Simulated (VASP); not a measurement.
## Mesh, vacuum, cutoff and functional for a single sheet of WS2

Wanted: the error that each setting leaves in the work function or ionisation potential of a single sheet of WS2.

Calculated with VASP 6.6.1; PBE, no spin polarisation; plane waves and PAW (S, W), in the first sound run; inputs show where later runs differ.

Most raw output is cut from this account.

## (1) The structure

The cell holds 3 atoms: 2 S and 1 W. Its edges and angles: a = 3.180 Å, b = 3.180 Å, c = 18.125 Å, α = 90.0°, β = 90.0°, γ = 120.0°. It derives from WS2 (Tungstenite). 1 sheet cut from a layered arrangement of the crystal. Vacuum lies along c.

As a file:

```xyz
3
Lattice="3.1800 0.0000 0.0000 -1.5900 2.7540 0.0000 0.0000 0.0000 18.1250" Properties=species:S:1:pos:R:3
S     1.5900    0.9180   10.6250
S     1.5900    0.9180    7.5000
W     0.0000    1.8360    9.0625
```

## (2) The base run

The base run sets the number that all others are held against.

INCAR reads:

```
SYSTEM = WS2
PREC = Normal
ENCUT = 350
EDIFF = 1E-06
NELM = 120
ISMEAR = 0
SIGMA = 0.05
LREAL = .FALSE.
ALGO = Normal
GGA = PE
NBANDS = 15
LASPH = .TRUE.
LORBIT = 11
LWAVE = .FALSE.
LCHARG = .FALSE.
KPAR = 4
IDIPOL = 3
LDIPOL = .TRUE.
DIPOL = 0.5 0.5 0.5
LVHAR = .TRUE.
LVACPOTAV = .TRUE.
NEDOS = 1500
```

POSCAR reads:

```
WS2
1.0
    3.1800000000      0.0000000000      0.0000000000
   -1.5900000000      2.7539607840      0.0000000000
    0.0000000000      0.0000000000     18.1250000000
S W
2 1
Direct
    0.6666666670      0.3333333330      0.5862068970
    0.6666666670      0.3333333330      0.4137931030
    0.3333333330      0.6666666670      0.5000000000
```

KPOINTS reads:

```
Automatic mesh
0
Gamma
9 9 1
0 0 0
```

The projector-augmented-wave data sets are S and W (PBE family, release 64).

The run is started by

```bash
mpirun -np 4 vasp_std
```

Wall time 4.4 s (4 MPI ranks of Intel Xeon 6975P-C (Granite Rapids), shared host); peak memory 0.58 GiB.

This run has no spin polarisation, although W can carry a moment. The gap is read on the k-mesh alone, so it is an upper bound where the band edges lie off the mesh. The data set W keeps the semicore shell frozen, which is cheaper and a little less accurate.

This step gave:

```
electronic cycles                                 : 22
electrons                                         : 18
free energy (TOTEN)                               : -23.72 eV
Fermi energy                                      : -1.649 eV
metallic                                          : no
dipole moment                                     : 0, 0, 0 e·Å
vacuum levels                                     : 3.837, 3.837 eV
ionisation potentials of the upper and lower face : 5.703, 5.703 eV
electron affinities of the upper and lower face   : 3.896, 3.896 eV
highest filled level below the vacuum             : 5.703 eV
gap on the k-mesh                                 : 1.807 eV
least direct gap on the k-mesh                    : 1.807 eV
```

Zero at the Fermi level. Planar average of the electrostatic potential against height:

| height (Å) | planar average of the electrostatic potential (eV) |
| --- | --- |
| 0.0 | 5.49 |
| 0.5 | 5.49 |
| 1.0 | 5.49 |
| 1.5 | 5.49 |
| 2.0 | 5.49 |
| 2.5 | 5.49 |
| 3.0 | 5.49 |
| 3.5 | 5.49 |
| 4.0 | 5.49 |
| 4.5 | 5.48 |
| 5.0 | 5.47 |
| 5.5 | 5.39 |
| 6.0 | 5.03 |
| 6.5 | 3.30 |
| 7.0 | -5.44 |
| 7.5 | -14.4 |
| 8.0 | -8.86 |
| 8.5 | -6.97 |
| 9.0 | -9.77 |
| 9.5 | -7.90 |
| 10.0 | -7.05 |
| 10.5 | -14.1 |
| 11.0 | -8.81 |
| 11.5 | 2.31 |
| 12.0 | 4.82 |
| 12.5 | 5.35 |
| 13.0 | 5.46 |
| 13.5 | 5.48 |
| 14.0 | 5.49 |
| 14.5 | 5.49 |
| 15.0 | 5.49 |
| 15.5 | 5.49 |
| 16.0 | 5.49 |
| 16.5 | 5.49 |
| 17.0 | 5.49 |
| 17.5 | 5.49 |
| 18.0 | 5.49 |

Density of states in the PAW spheres, an atom over height of the layer and energy from the Fermi level.

Ten even steps from '_' (0.00 states/eV) to '@' (1.31 states/eV), each cell a mean:
```
______
______
__==__
..%%..
..@@..
==--==
==--==
**%%**
::++::
..--..
++@@++
::==::
--**--
==##==
::--::
..--..
--##--
..==..
__..__
______
______
______
```
Columns: height of the layer (Å) from 7.5 to 10.6; rows upwards: energy from the Fermi level (eV) from -7.9 to 0.5.

Force by atom:

| atom | x (eV/Å) | y (eV/Å) | z (eV/Å) | size |
| --- | --- | --- | --- | --- |
| S1 | 0.000 | 0.000 | 0.166 | 0.166 |
| S2 | 0.000 | 0.000 | -0.166 | 0.166 |
| W3 | 0.000 | 0.000 | 0.000 | 0.000 |

The highest filled level lies 5.70 eV below the vacuum at the upper face.

The map of layer states is cut here 0.5 eV above the Fermi level, so it leaves out the states above that.

## (3) Another mesh, mesh points along a 3, k-mesh 3×3×1

The mesh decides how well the Fermi level or the band edge is found.

Edit INCAR of step 2 so:

```diff
@@ -15,3 +15,3 @@
 LCHARG = .FALSE.
-KPAR = 4
+NCORE = 4
 IDIPOL = 3
@@ -21,2 +21 @@
 LVACPOTAV = .TRUE.
-NEDOS = 1500
```

POSCAR is that of step 2.

KPOINTS reads:

```
Automatic mesh
0
Gamma
3 3 1
0 0 0
```

The run is started by

```bash
mpirun -np 4 vasp_std
```

It took 2.8 s on 4 MPI ranks; peak memory 0.41 GiB.

A gap read on the k-mesh alone can miss the band edges.

Numbers from this step:

| Property | Result |
| --- | --- |
| electronic cycles | 23 |
| free energy (TOTEN) | -23.70 eV |
| Fermi energy | -1.514 eV |
| vacuum levels | 3.844, 3.844 eV |
| ionisation potentials of the upper and lower face | 5.651, 5.651 eV |
| electron affinities of the upper and lower face | 3.872, 3.872 eV |
| highest filled level below the vacuum | 5.651 eV |
| gap on the k-mesh | 1.780 eV |
| least direct gap on the k-mesh | 1.780 eV |

Against the base run its depth below the vacuum changes by -0.05 eV and the energy by +6.4 meV an atom.

## (4) Another mesh, mesh points along a 6, k-mesh 6×6×1

Edit INCAR of step 3 so:

```diff
@@ -15,3 +15,3 @@
 LCHARG = .FALSE.
-NCORE = 4
+KPAR = 4
 IDIPOL = 3
```

POSCAR is that of step 3.

KPOINTS reads:

```
Automatic mesh
0
Gamma
6 6 1
0 0 0
```

The run is started by

```bash
mpirun -np 4 vasp_std
```

Run time: 3.8 s. Hardware: 4 MPI ranks; peak memory 0.57 GiB; 12 s of CPU time.

Against the base run its depth below the vacuum changes by -0.00 eV and the energy by +0.9 meV an atom.

## (5) Another mesh, mesh points along a 12, k-mesh 12×12×1

INCAR is that of step 4.

POSCAR is that of step 4.

KPOINTS reads:

```
Automatic mesh
0
Gamma
12 12 1
0 0 0
```

The run is started by

```bash
mpirun -np 4 vasp_std
```

Run time: 5.2 s. Hardware: 4 MPI ranks; peak memory 0.61 GiB.

Against the base run its depth below the vacuum changes by +0.00 eV and the energy by -0.0 meV an atom.

## (6) Comparing the runs

Times are for 4 MPI ranks of Intel Xeon 6975P-C (Granite Rapids), shared host. Results by setting:

| no. | mesh points along a | highest filled level below the vacuum (eV) | energy at zero smearing (eV) | time | memory (GiB) |
| --- | --- | --- | --- | --- | --- |
| 1 | 3 | 5.651 | -23.70 | 2.8 s | 0.41 |
| 2 | 6 | 5.700 | -23.71 | 3.8 s | 0.57 |
| 3 | 12 | 5.703 | -23.72 | 5.2 s | 0.61 |

## (7) Another vacuum, vacuum width 5

Too little vacuum lets the faces of neighbouring images overlap, and too much only costs plane waves.

INCAR is that of step 5.

POSCAR reads:

```
WS2
1.0
    3.1800000000      0.0000000000      0.0000000000
   -1.5900000000      2.7539607840      0.0000000000
    0.0000000000      0.0000000000      8.1250000162
S W
2 1
Direct
    0.6666666670      0.3333333330      0.6923076929
    0.6666666670      0.3333333330      0.3076923071
    0.3333333330      0.6666666670      0.5000000000
```

KPOINTS reads:

```
Automatic mesh
0
Gamma
9 9 1
0 0 0
```

The run is started by

```bash
mpirun -np 4 vasp_std
```

Elapsed: 2.8 s, on 4 MPI ranks; peak memory 0.53 GiB.

This step gave:

```yaml
electronic_cycles: 15
free_energy_toten: -23.68 eV
fermi_energy: 3.081 eV
gap_on_the_k_mesh: 1.812 eV
least_direct_gap_on_the_k_mesh: 1.812 eV
```

Force by atom:

| atom | x (eV/Å) | y (eV/Å) | z (eV/Å) | size |
| --- | --- | --- | --- | --- |
| S1 | 0.000 | 0.000 | 0.160 | 0.160 |
| S2 | 0.000 | 0.000 | -0.160 | 0.160 |
| W3 | 0.000 | 0.000 | 0.000 | 0.000 |

The program found no flat vacuum in this gap and printed no vacuum level, so no level below the vacuum can be given.

## (8) Another vacuum, vacuum width 8

INCAR is that of step 7.

POSCAR reads:

```
WS2
1.0
    3.1800000000      0.0000000000      0.0000000000
   -1.5900000000      2.7539607840      0.0000000000
    0.0000000000      0.0000000000     11.1250000162
S W
2 1
Direct
    0.6666666670      0.3333333330      0.6404494387
    0.6666666670      0.3333333330      0.3595505613
    0.3333333330      0.6666666670      0.5000000000
```

KPOINTS is that of step 7.

The run is started by

```bash
mpirun -np 4 vasp_std
```

It took 2.8 s on 4 MPI ranks; peak memory 0.52 GiB.

Against the base run its depth below the vacuum changes by -0.02 eV and the energy by -0.1 meV an atom.

## (9) Another vacuum, vacuum width 24

INCAR is that of step 8.

POSCAR reads:

```
WS2
1.0
    3.1800000000      0.0000000000      0.0000000000
   -1.5900000000      2.7539607840      0.0000000000
    0.0000000000      0.0000000000     27.1250000162
S W
2 1
Direct
    0.6666666670      0.3333333330      0.5576036869
    0.6666666670      0.3333333330      0.4423963131
    0.3333333330      0.6666666670      0.5000000000
```

KPOINTS is that of step 8.

The run is started by

```bash
mpirun -np 4 vasp_std
```

Elapsed: 5.8 s, on 4 MPI ranks; peak memory 0.7 GiB; 21 s of CPU time.

Against the base run its depth below the vacuum changes by +0.00 eV and the energy by +0.1 meV an atom.

## (10) Side by side

Times are for 4 MPI ranks of Intel Xeon 6975P-C (Granite Rapids), shared host. The series side by side:

| no. | vacuum width | electronic cycles | pressure (GPa) | VBM (eV) | CBM (eV) | time | memory (GiB) |
| --- | --- | --- | --- | --- | --- | --- | --- |
| 1 | 5 | 15 | 0.7718 | 2.872 | 4.684 | 2.8 s | 0.53 |
| 2 | 8 | 17 | 0.4495 | 0.5501 | 2.357 | 2.8 s | 0.52 |
| 3 | 24 | 23 | 0.1838 | -3.140 | -1.333 | 5.8 s | 0.7 |

## (11) A lower cutoff, ENCUT 210

A lower cutoff is cheaper, and the test is whether a potential difference survives it better than the total energy.

Edit INCAR of step 9 so:

```diff
@@ -2,3 +2,3 @@
 PREC = Normal
-ENCUT = 350
+ENCUT = 210
 EDIFF = 1E-06
```

POSCAR reads:

```
WS2
1.0
    3.1800000000      0.0000000000      0.0000000000
   -1.5900000000      2.7539607840      0.0000000000
    0.0000000000      0.0000000000     18.1250000000
S W
2 1
Direct
    0.6666666670      0.3333333330      0.5862068970
    0.6666666670      0.3333333330      0.4137931030
    0.3333333330      0.6666666670      0.5000000000
```

KPOINTS is that of step 9.

The run is started by

```bash
mpirun -np 4 vasp_std
```

The job ended after 2.6 s (4 MPI ranks; peak memory 0.49 GiB).

Numbers from this step:

| Property | Result |
| --- | --- |
| electronic cycles | 22 |
| free energy (TOTEN) | -23.63 eV |
| Fermi energy | -1.626 eV |
| vacuum levels | 3.818, 3.818 eV |
| ionisation potentials of the upper and lower face | 5.681, 5.681 eV |
| electron affinities of the upper and lower face | 3.874, 3.874 eV |
| highest filled level below the vacuum | 5.681 eV |
| gap on the k-mesh | 1.808 eV |
| least direct gap on the k-mesh | 1.808 eV |

Against the base run its depth below the vacuum changes by -0.02 eV and the energy by +29.5 meV an atom.

## (12) A lower cutoff, ENCUT 280

Edit INCAR of step 11 so:

```diff
@@ -2,3 +2,3 @@
 PREC = Normal
-ENCUT = 210
+ENCUT = 280
 EDIFF = 1E-06
```

POSCAR is that of step 11.

KPOINTS is that of step 11.

The run is started by

```bash
mpirun -np 4 vasp_std
```

Run time: 4.2 s. Hardware: 4 MPI ranks; peak memory 0.51 GiB; 14 s of CPU time.

This step gave:

| Property | Result |
| --- | --- |
| electronic cycles | 21 |
| free energy (TOTEN) | -23.69 eV |
| Fermi energy | -1.633 eV |
| vacuum levels | 3.838, 3.838 eV |
| ionisation potentials of the upper and lower face | 5.703, 5.703 eV |
| electron affinities of the upper and lower face | 3.897, 3.897 eV |
| highest filled level below the vacuum | 5.703 eV |
| gap on the k-mesh | 1.806 eV |
| least direct gap on the k-mesh | 1.806 eV |

Against the base run its depth below the vacuum changes by +0.00 eV and the energy by +9.0 meV an atom.

## (13) Another smearing width, SIGMA 0.02

The width trades sharpness at the Fermi level against the mesh needed.

Edit INCAR of step 12 so:

```diff
@@ -2,3 +2,3 @@
 PREC = Normal
-ENCUT = 280
+ENCUT = 350
 EDIFF = 1E-06
@@ -6,3 +6,3 @@
 ISMEAR = 0
-SIGMA = 0.05
+SIGMA = 0.02
 LREAL = .FALSE.
```

POSCAR is that of step 12.

KPOINTS is that of step 12.

The run is started by

```bash
mpirun -np 4 vasp_std
```

The job ended after 4.4 s (4 MPI ranks; peak memory 0.61 GiB).

Numbers from this step:

- electronic cycles: 22
- free energy (TOTEN): -23.72 eV
- Fermi energy: -1.717 eV
- vacuum levels: 3.837, 3.837 eV
- electron affinities of the upper and lower face: 3.896, 3.896 eV
- gap on the k-mesh: 1.807 eV
- least direct gap on the k-mesh: 1.807 eV

Against the base run its depth below the vacuum changes by +0.00 eV and the energy by +0.0 meV an atom.

## (14) Another smearing width, SIGMA 0.4

Edit INCAR of step 13 so:

```diff
@@ -6,3 +6,3 @@
 ISMEAR = 0
-SIGMA = 0.02
+SIGMA = 0.4
 LREAL = .FALSE.
```

POSCAR is that of step 13.

KPOINTS is that of step 13.

The run is started by

```bash
mpirun -np 4 vasp_std
```

Wall time 4.6 s (4 MPI ranks); peak memory 0.6 GiB; 16 s of CPU time.

Numbers from this step:

```
Fermi energy : -0.943 eV
```

Against the base run its depth below the vacuum changes by +0.00 eV and the energy by +0.0 meV an atom.

## (15) Another level, functional LDA, disp none

This step: LDA, no spin polarisation; plane waves and PAW (S, W) (VASP 6.6.1).

Beside the numerical settings stands the choice of exchange and correlation.

Edit INCAR of step 14 so:

```diff
@@ -6,6 +6,6 @@
 ISMEAR = 0
-SIGMA = 0.4
+SIGMA = 0.05
 LREAL = .FALSE.
 ALGO = Normal
-GGA = PE
+GGA = CA
 NBANDS = 15
```

POSCAR is that of step 14.

KPOINTS is that of step 14.

The run is started by

```bash
mpirun -np 4 vasp_std
```

It took 3.2 s on 4 MPI ranks; peak memory 0.55 GiB.

The PAW data sets were made with PBE, though LDA sets exist; this is a small mismatch.

This step gave:

| Item | Value |
| --- | --- |
| free energy (TOTEN) | -26.24 eV |
| Fermi energy | -1.843 eV |
| vacuum levels | 3.85, 3.85 eV |
| ionisation potentials of the upper and lower face | 5.976, 5.976 eV |
| electron affinities of the upper and lower face | 4.167, 4.167 eV |
| highest filled level below the vacuum | 5.976 eV |
| gap on the k-mesh | 1.809 eV |
| least direct gap on the k-mesh | 1.809 eV |

Force by atom:

| atom | x (eV/Å) | y (eV/Å) | z (eV/Å) | size |
| --- | --- | --- | --- | --- |
| S1 | 0.000 | 0.000 | -0.345 | 0.345 |
| S2 | 0.000 | 0.000 | 0.345 | 0.345 |
| W3 | 0.000 | 0.000 | 0.000 | 0.000 |

Against the base run its depth below the vacuum changes by +0.27 eV.

## (16) Another level, functional PBEsol, disp none

This step: PBEsol, no spin polarisation; plane waves and PAW (S, W) (VASP 6.6.1).

Edit INCAR of step 15 so:

```diff
@@ -9,3 +9,3 @@
 ALGO = Normal
-GGA = CA
+GGA = PS
 NBANDS = 15
```

POSCAR is that of step 15.

KPOINTS is that of step 15.

The run is started by

```bash
mpirun -np 4 vasp_std
```

Elapsed: 4.2 s, on 4 MPI ranks; peak memory 0.61 GiB.

The PAW data sets were made with PBE, which is usual practice but a small mismatch for other functionals.

Against the base run its depth below the vacuum changes by +0.05 eV.

(Continued in part 2 of 2.)

[Lines on the potential files, build, host, timing and source positions are cut from VASP's logs without a mark.]

[Logs are printed without paths, hosts, clocks, repeated set-up lines and the standing remarks that a program may print on its own settings, such as how far it seeks lower states.]

[Hosts, paths, dates, database ids (printed as entryN), source tags and the programs' standing remarks are cut or masked in the printed files.]

[Runs that stopped without an error message from VASP are left out.]

[In band tables of VASP the shares of atoms and orbitals are scaled to a sum of 1 inside the atoms' spheres.]
